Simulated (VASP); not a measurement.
# SbMo18HS35 (a cell with a defect) in VASP: single point with PBE

Aim: the single point of SbMo18HS35 (a cell with a defect) with PBE.

Program: VASP 6.6.1. These are calculated values, not measurements. Logs are shortened: lines on timing, memory, paths and dates and some standing lists are left out, and cuts for length are marked.

### Step 1. The cell of the first run

The cell holds a defect, 55 atoms: a = 9.367 Å, b = 9.367 Å, c = 12.083 Å, α = 90.00°, β = 90.00°, γ = 120.00°.

### Step 2. Single point, PBE

The input, INCAR:

```
SYSTEM = SbMo18HS35
  PREC = Accurate
  ENCUT = 400
  EDIFF = 1E-6
  ISMEAR = -1
  SIGMA = 0.01
  LREAL = Auto
  LASPH = .TRUE.
  NELM = 120
  ALGO = Normal
  ISIF = 2
  LWAVE = .FALSE.
  LCHARG = .TRUE.
  GGA = PE
  LELF = .TRUE.
  LVHAR = .TRUE.
  NBANDS = 267
  GGA_COMPAT = .FALSE.
```

The input, KPOINTS:

```
regular mesh
0
G
  1 1 1
  0 0 0
```

The input, POSCAR:

```
SbMo18HS35
1.0
    9.3669867963      0.0000000847      0.0000000000
   -4.6834934715      8.1120484801      0.0000000000
    0.0000000000      0.0000000000     12.0827026882
Mo S Sb H
18 35 1 1
Direct
    0.2201459553      0.1161993986      0.2450527965
    0.1160106134      0.2203314106      0.7518642404
    0.2124206303      0.4450910873      0.2443764587
    0.1161002820      0.5543690297      0.7515910183
    0.2203768755      0.7835018647      0.2456774263
    0.1157331878      0.8876781639      0.7510823732
    0.5535059695      0.1176553945      0.2441447171
    0.4470902943      0.2171666738      0.7532687137
    0.5556826334      0.4479590016      0.2418837884
    0.4490973636      0.5541326574      0.7524820114
    0.5588977957      0.7915654894      0.2445157237
    0.4490184687      0.8871323333      0.7514987725
    0.8871276874      0.1166619781      0.2444364606
    0.7823590140      0.2209332445      0.7515056054
    0.8860993433      0.4502089240      0.2441297433
    0.7862410288      0.5563554771      0.7532901137
    0.8875183137      0.7837295136      0.2450661434
    0.7829368408      0.8873056361      0.7518188069
    0.2261543250      0.1093662513      0.6204198244
    0.1074250012      0.2243790994      0.3762755293
    0.2250510497      0.1088724036      0.8831144498
    0.1086534916      0.2250399226      0.1135252562
    0.2258715694      0.4426826799      0.6214158026
    0.1061584164      0.5597645934      0.3759236536
    0.2265190919      0.4433284422      0.8825719401
    0.1087966174      0.5621351704      0.1139396942
    0.2265372612      0.7768288578      0.6201918536
    0.1097071336      0.8940031324      0.3761260148
    0.2264802095      0.7769836183      0.8819512604
    0.1100958797      0.8937784755      0.1149746287
    0.5596207569      0.1093897503      0.6209267394
    0.4432867786      0.2282642573      0.3752577187
    0.5600677803      0.1087608322      0.8829867219
    0.4411605842      0.2253864782      0.1127810372
    0.5632205193      0.4400174405      0.6272444059
    0.5602528546      0.4429285958      0.8830274078
    0.4419018225      0.5622765310      0.1187579008
    0.5606032281      0.7772591182      0.6212897854
    0.4439988129      0.8974485520      0.3760081586
    0.5598506160      0.7765969532      0.8825685754
    0.4419333033      0.8950619951      0.1139098316
    0.8931937770      0.1102132591      0.6209159981
    0.7759955897      0.2276947578      0.3752756589
    0.8931321405      0.1100139322      0.8820618418
    0.7762730535      0.2275017558      0.1140615789
    0.8939853146      0.4438452139      0.6209459800
    0.7754306676      0.5603989594      0.3752147328
    0.8943376365      0.4431148061      0.8829898906
    0.7785191697      0.5627135931      0.1127301850
    0.8939987493      0.7772435536      0.6203762437
    0.7794776927      0.8964562371      0.3764474101
    0.8944343262      0.7782234003      0.8830776656
    0.7788380001      0.8952070537      0.1136634705
    0.4394903445      0.5642458711      0.4013787045
    0.5067510643      0.4961609035      0.5160170669
```

Potentials or basis: VASP PAW PBE potentials, release 64 (Mo_sv, S, Sb, H).

Started as:

```
cat potpaw_PBE.64/Mo_sv/POTCAR potpaw_PBE.64/S/POTCAR potpaw_PBE.64/Sb/POTCAR potpaw_PBE.64/H/POTCAR > POTCAR
mpirun -np 1 vasp_gam > vasp.out
```

OUTCAR:

```text
SYSTEM = SbMo18HS35
   PREC = Accurate
   ENCUT = 400
   EDIFF = 1E-6
   ISMEAR = -1
   LREAL = Auto
   LASPH = .TRUE.
   NELM = 120
   ISIF = 2
   GGA = PE

 ion  position               nearest neighbor table
   1  0.220  0.116  0.245-  22 2.39  20 2.39  30 2.39  32 2.40  28 2.40  34 2.40  17 3.11   7 3.12
                             5 3.12   3 3.12  13 3.12   9 3.13
   2  0.116  0.220  0.752-  21 2.39  23 2.40  19 2.40  44 2.40  25 2.40  42 2.40   6 3.11   8 3.12
                            18 3.12  10 3.12  14 3.13   4 3.13
   3  0.212  0.445  0.244-  22 2.39  26 2.39  24 2.40  20 2.40  37 2.40  54 2.64  13 3.06  15 3.08
                             1 3.12   5 3.13   9 3.20  11 3.25
   4  0.116  0.554  0.752-  23 2.39  25 2.39  46 2.40  29 2.40  48 2.40  27 2.40  16 3.10  12 3.12
                            10 3.12   6 3.12  14 3.12   2 3.13
   5  0.220  0.784  0.246-  30 2.39  28 2.39  26 2.40  41 2.40  39 2.40  24 2.40   1 3.12  17 3.12
                             7 3.13  15 3.13   3 3.13  11 3.13
   6  0.116  0.888  0.751-  19 2.39  29 2.39  50 2.39  27 2.39  21 2.40  52 2.40  16 3.10   8 3.10
                             2 3.11  18 3.12   4 3.12  12 3.12
   7  0.554  0.118  0.244-  34 2.39  32 2.39  39 2.39  45 2.40  41 2.40  43 2.40  11 3.08   9 3.08
                            15 3.12   1 3.12   5 3.13  13 3.13
   8  0.447  0.217  0.753-  35 2.36  33 2.38  21 2.39  31 2.40  19 2.41  36 2.41   6 3.10  12 3.10
                             2 3.12  14 3.12  10 3.15  16 3.18
   9  0.556  0.448  0.242-  37 2.37  34 2.39  49 2.39  47 2.40  32 2.40  54 2.70   7 3.08  15 3.08
[... 41 lines left out ...]
  41  0.442  0.895  0.114-  11 2.39   7 2.40   5 2.40
  42  0.893  0.110  0.621-  14 2.39   2 2.40  18 2.40
  43  0.776  0.228  0.375-  13 2.40   7 2.40  15 2.40
  44  0.893  0.110  0.882-  14 2.39  18 2.40   2 2.40
  45  0.776  0.228  0.114-  13 2.39  15 2.39   7 2.40
  46  0.894  0.444  0.621-   4 2.40  16 2.40  14 2.40
  47  0.775  0.560  0.375-  15 2.39  17 2.40   9 2.40  54 3.18
  48  0.894  0.443  0.883-  16 2.38   4 2.40  14 2.40
  49  0.779  0.563  0.113-   9 2.39  15 2.39  17 2.40
  50  0.894  0.777  0.620-   6 2.39  18 2.40  16 2.41
  51  0.779  0.896  0.376-  17 2.39  13 2.39  11 2.40  54 3.16
  52  0.894  0.778  0.883-  16 2.39  18 2.39   6 2.40
  53  0.779  0.895  0.114-  11 2.38  17 2.39  13 2.39
  54  0.439  0.564  0.401-  55 1.77   3 2.64  11 2.64   9 2.70  39 3.12  24 3.12  20 3.16  51 3.16
                            38 3.17  23 3.18  47 3.18  32 3.18
  55  0.507  0.496  0.516-  35 1.63  54 1.77

  LATTYP: Found a hexagonal cell.
 ALAT       =     9.3669867963
 C/A-ratio  =     1.2899241721

  Lattice vectors:

 A1 = (   9.3669867963,   0.0000000847,   0.0000000000)
 A2 = (  -4.6834934715,   8.1120484801,   0.0000000000)
 A3 = (   0.0000000000,   0.0000000000,  12.0827026882)

Analysis of symmetry for initial positions (statically):
=====================================================================
 Subroutine PRICEL returns:
 Original cell was already a primitive cell.

 Routine SETGRP: Setting up the symmetry group for a
 hexagonal supercell.

 Subroutine GETGRP returns: Found  1 space group operations
 (whereof  1 operations were pure point group operations)
 out of a pool of 24 trial point group operations.

The static configuration has the point symmetry C_1 .

Analysis of symmetry for dynamics (positions and initial velocities):
=====================================================================
 Subroutine PRICEL returns:
 Original cell was already a primitive cell.

 Routine SETGRP: Setting up the symmetry group for a
 hexagonal supercell.

 Subroutine GETGRP returns: Found  1 space group operations
 (whereof  1 operations were pure point group operations)
 out of a pool of 24 trial point group operations.

The dynamic configuration has the point symmetry C_1 .

 Subroutine INISYM returns: Found  1 space group operations
 (whereof  1 operations are pure point group operations),
 and found     1 'primitive' translations

----------------------------------------------------------------------------------------

                                     Primitive cell

  volume of cell :     918.1096

  direct lattice vectors                    reciprocal lattice vectors
     9.366986796  0.000000085  0.000000000     0.106757917  0.061636713  0.000000000
[... 122 lines left out ...]

 KPOINTS: regular mesh

Automatic generation of k-mesh.
 Grid dimensions read from file:
 generate k-points for:    1    1    1

 Generating k-lattice:

  Cartesian coordinates                     Fractional coordinates (reciprocal lattice)
     0.106757917  0.061636713  0.000000000     1.000000000  0.000000000  0.000000000
    -0.000000001  0.123273424  0.000000000     0.000000000  1.000000000  0.000000000
     0.000000000  0.000000000  0.082762940     0.000000000  0.000000000  1.000000000

  Length of vectors
     0.123273424  0.123273424  0.082762940

  Shift w.r.t. Gamma in fractional coordinates (k-lattice)
     0.000000000  0.000000000  0.000000000

 Subroutine IBZKPT returns following result:
 ===========================================

 Found      1 irreducible k-points:

 Following reciprocal coordinates:
            Coordinates               Weight
  0.000000  0.000000  0.000000      1.000000
   k-points           NKPTS =      1   k-points in BZ     NKDIM =      1   number of bands    NBANDS=    267
   number of dos      NEDOS =    301   number of ions     NIONS =     55
   total plane-waves  NPLWV = 327680
   dimension x,y,z NGX =    64 NGY =   64 NGZ =   80
   dimension x,y,z NGXF=   128 NGYF=  128 NGZF=  160
   ions per type =              18  35   1   1
   NGX,Y,Z   is equivalent  to a cutoff of  11.36, 11.36, 11.01 a.u.
   NGXF,Y,Z  is equivalent  to a cutoff of  22.72, 22.72, 22.01 a.u.
 SYSTEM =  SbMo18HS35
   PREC   = accura    normal or accurate (medium, high low for compatibility)
   ISTART =      0    job   : 0-new  1-cont  2-samecut
   ICHARG =      2    charge: 1-file 2-atom 10-const
   ISPIN  =      1    spin polarized calculation?
   LNONCOLLINEAR =      F non collinear calculations
   LSORBIT =      F    spin-orbit coupling
   LASPH  =      T    aspherical Exc in radial PAW
   ENCUT  =  400.0 eV  29.40 Ry    5.42 a.u.  15.28 15.28 19.70*2*pi/ulx,y,z
   NELM   =    120;   NELMIN=  2; NELMDL= -5     # of ELM steps
   EDIFF  = 0.1E-05   stopping-criterion for ELM
   LREAL  =      T    real-space projection
   EDIFFG = 0.1E-04   stopping-criterion for IOM
   NSW    =      0    number of steps for IOM
   IBRION =     -1    ionic relax: 0-MD 1-quasi-New 2-CG
   NFREE  =      0    steps in history (QN), initial steepest desc. (CG)
   ISIF   =      2    stress and relaxation
   ISYM   =      2    0-nonsym 1-usesym 2-fastsym
   POTIM  = 0.5000    time-step for ionic-motion
   TEBEG  =    0.0;   TEEND  =   0.0 temperature during run
   PSTRESS=    0.0 pullay stress
   NELECT =     468.0000    total number of electrons
   NUPDOWN=      -1.0000    fix difference up-down
   EMIN   =  10.00;   EMAX   =-10.00  energy-range for DOS
   EFERMI =   0.00;   METHOD = LEGACY
   ISMEAR =    -1;   SIGMA  =   0.01  broadening in eV -4-tet -1-fermi 0-gaus
   EFERMI_NEDOS =   21; number of points for ismear=-14 and -15
   IALGO  =     38    algorithm
   IMIX   =      4    mixing-type and parameters
     AMIX     =   0.40;   BMIX     =  1.00
     AMIX_MAG =   1.60;   BMIX_MAG =  1.00
  volume/ion in A,a.u.               =      16.69       112.65
  Fermi-wavevector in a.u.,A,eV,Ry     =   1.307752  2.471292 23.268878  1.710214
  Thomas-Fermi vector in A             =   2.438465
   LORBIT       =      0    0 simple, 1 ext, 2 COOP (PROOUT), +10 PAW based schemes
   GGA     = PE    functional components
   LHFCALC =     F    Hartree Fock is set to
   AEXX    =    0.0000 exact exchange contribution
   IVDW    =     0    specifies the selected vdW correction
   LEPSILON=     F    determine dielectric tensor
   LRPA    =     F    only Hartree local field effects (RPA)
 non-spin polarized calculation
  energy-cutoff  :      400.00
  volume of cell :      918.11
 maximum number of plane-waves:      8324
 NGX is ok and might be reduce to    64
   NGX = 31   NGY = 31   NGZ = 39

 number of electron     468.0000010 magnetization

 Free energy of the ion-electron system (eV)
  ---------------------------------------------------
  ext. energy  EPLUGINS =         0.00000000
  ---------------------------------------------------
  free energy    TOTEN  =      -390.51103035 eV

  energy without entropy =     -390.51103035  energy(sigma->0) =     -390.51103035

 E-fermi :   8.8057     XC(G=0): -11.1824

 val. band max:        8.3672561104   @ k =   0.0000   0.0000   0.0000
 cond. band min:       9.3802561158   @ k =   0.0000   0.0000   0.0000
 fundamental gap:      1.0130000054
 Fermi energy:         8.8057305955

 k-point     1 :       0.0000    0.0000    0.0000
  band No.  band energies     occupation
      1     -53.2271      2.00000
      2     -53.2060      2.00000
      3     -53.2012      2.00000
      4     -53.1845      2.00000
      5     -53.1699      2.00000
      6     -53.1696      2.00000
[... 238 lines left out ...]
    245       9.8307      0.00000
    246       9.8464      0.00000
 [bands above 246 left out]

------------------------ aborting loop because EDIFF is reached ----------------------------------------

  FORCE on cell =-STRESS in cart. coord.  units (eV):
  Direction    XX          YY          ZZ          XY          YZ          ZX
  --------------------------------------------------------------------------------------
  -------------------------------------------------------------------------------------
  Total       46.0379812     46.2622093     24.5372151      0.1301208     -0.8916679      1.9101362
  in kB       80.3400906     80.7313871     42.8194727      0.2270716     -1.5560343      3.3333458
  external PRESSURE =      67.9636501 kB  Pullay stress =       0.0000000 kB

 VOLUME and BASIS-vectors are now :
 -----------------------------------------------------------------------------
  energy-cutoff  :      400.00
  volume of cell :      918.11
      direct lattice vectors                 reciprocal lattice vectors
     9.366986796  0.000000085  0.000000000     0.106757917  0.061636713  0.000000000
    -4.683493472  8.112048480  0.000000000    -0.000000001  0.123273424  0.000000000
     0.000000000  0.000000000 12.082702688     0.000000000  0.000000000  0.082762940

 POSITION                                       TOTAL-FORCE (eV/Angst)
 -----------------------------------------------------------------------------------
      1.51789      0.94262      2.96090         0.133628     -0.070738      0.007291
      0.05475      1.78734      9.08455        -0.141979      0.050494     -0.039134
     -0.09484      3.61060      2.95273         0.104223     -0.023561     -0.115492
     -1.50887      4.49707      9.08125        -0.133583      0.052545     -0.011757
     -1.60526      6.35581      2.96845         0.130191     -0.080401      0.059403
     -3.07336      7.20089      9.07511        -0.113998      0.058841      0.079425
[... 47 lines left out ...]
      1.47406      4.57719      4.84974        -0.021599      0.020105     -0.325378
      2.42296      4.02488      6.23488        -0.020288      0.011014     -0.136432
 -----------------------------------------------------------------------------------
    total drift:                                0.002734      0.005729     -0.011534

  FREE ENERGIE OF THE ION-ELECTRON SYSTEM (eV)
  ---------------------------------------------------
  free  energy   TOTEN  =      -390.5110303466 eV

  energy  without entropy=     -390.5110303466  energy(sigma->0) =     -390.51103035
```

Wall time 4.9 min (1 thread of Intel Xeon 8481C, shared host); peak memory 0.71 GiB.

What came out:

```
Free energy            : -390.5110 eV
Pressure               : 6.8 GPa
Largest force          : 0.585 eV/Å
Band gap on the k mesh : 1.01 eV
```

Forces on the atoms (eV/Å):
```
Mo   0.134 -0.071  0.007
Mo  -0.142  0.050 -0.039
Mo   0.104 -0.024 -0.115
Mo  -0.134  0.053 -0.012
Mo   0.130 -0.080  0.059
Mo  -0.114  0.059  0.079
Mo   0.004 -0.151  0.047
Mo  -0.090  0.055 -0.012
Mo   0.141 -0.059 -0.217
Mo  -0.118  0.067 -0.023
Mo   0.075 -0.105 -0.122
Mo  -0.122  0.094 -0.004
Mo   0.263 -0.142  0.117
Mo  -0.145  0.087 -0.038
Mo   0.125  0.083  0.041
Mo  -0.116  0.022 -0.024
Mo   0.156 -0.095  0.017
Mo  -0.109  0.083 -0.039
S    0.057 -0.029  0.380
S   -0.095  0.103 -0.361
S    0.056 -0.027 -0.455
S   -0.012  0.051  0.468
S    0.005 -0.061  0.498
S   -0.038  0.002 -0.394
S    0.061 -0.014 -0.415
S   -0.032  0.043  0.451
S    0.047 -0.030  0.352
S   -0.045  0.029 -0.408
S    0.071 -0.043 -0.416
S   -0.046  0.019  0.358
S    0.042 -0.029  0.366
S   -0.037  0.065 -0.404
S    0.070 -0.032 -0.409
S   -0.073  0.043  0.494
S    0.161 -0.082  0.557
S    0.075 -0.032 -0.441
S   -0.083  0.036  0.356
S    0.055  0.032  0.512
S   -0.032  0.053 -0.396
S    0.049 -0.034 -0.420
S   -0.071  0.001  0.460
S    0.059 -0.038  0.348
S   -0.066  0.042 -0.472
S    0.026 -0.009 -0.375
S   -0.074  0.039  0.423
S    0.046 -0.030  0.368
S   -0.077  0.002 -0.404
S    0.071 -0.033 -0.402
S   -0.088  0.032  0.508
S    0.057 -0.033  0.387
S   -0.131  0.035 -0.370
S    0.050 -0.019 -0.451
S   -0.057 -0.013  0.444
Sb  -0.022  0.020 -0.325
H   -0.020  0.011 -0.136
```

Stress tensor (GPa, compression positive):
```
 8.03  0.02  0.33
 0.02  8.07 -0.16
 0.33 -0.16  4.28
```

Caveat: the k points lie up to 0.77 Å⁻¹ apart; spin-orbit coupling is left out, which moves the levels of the heavy elements.
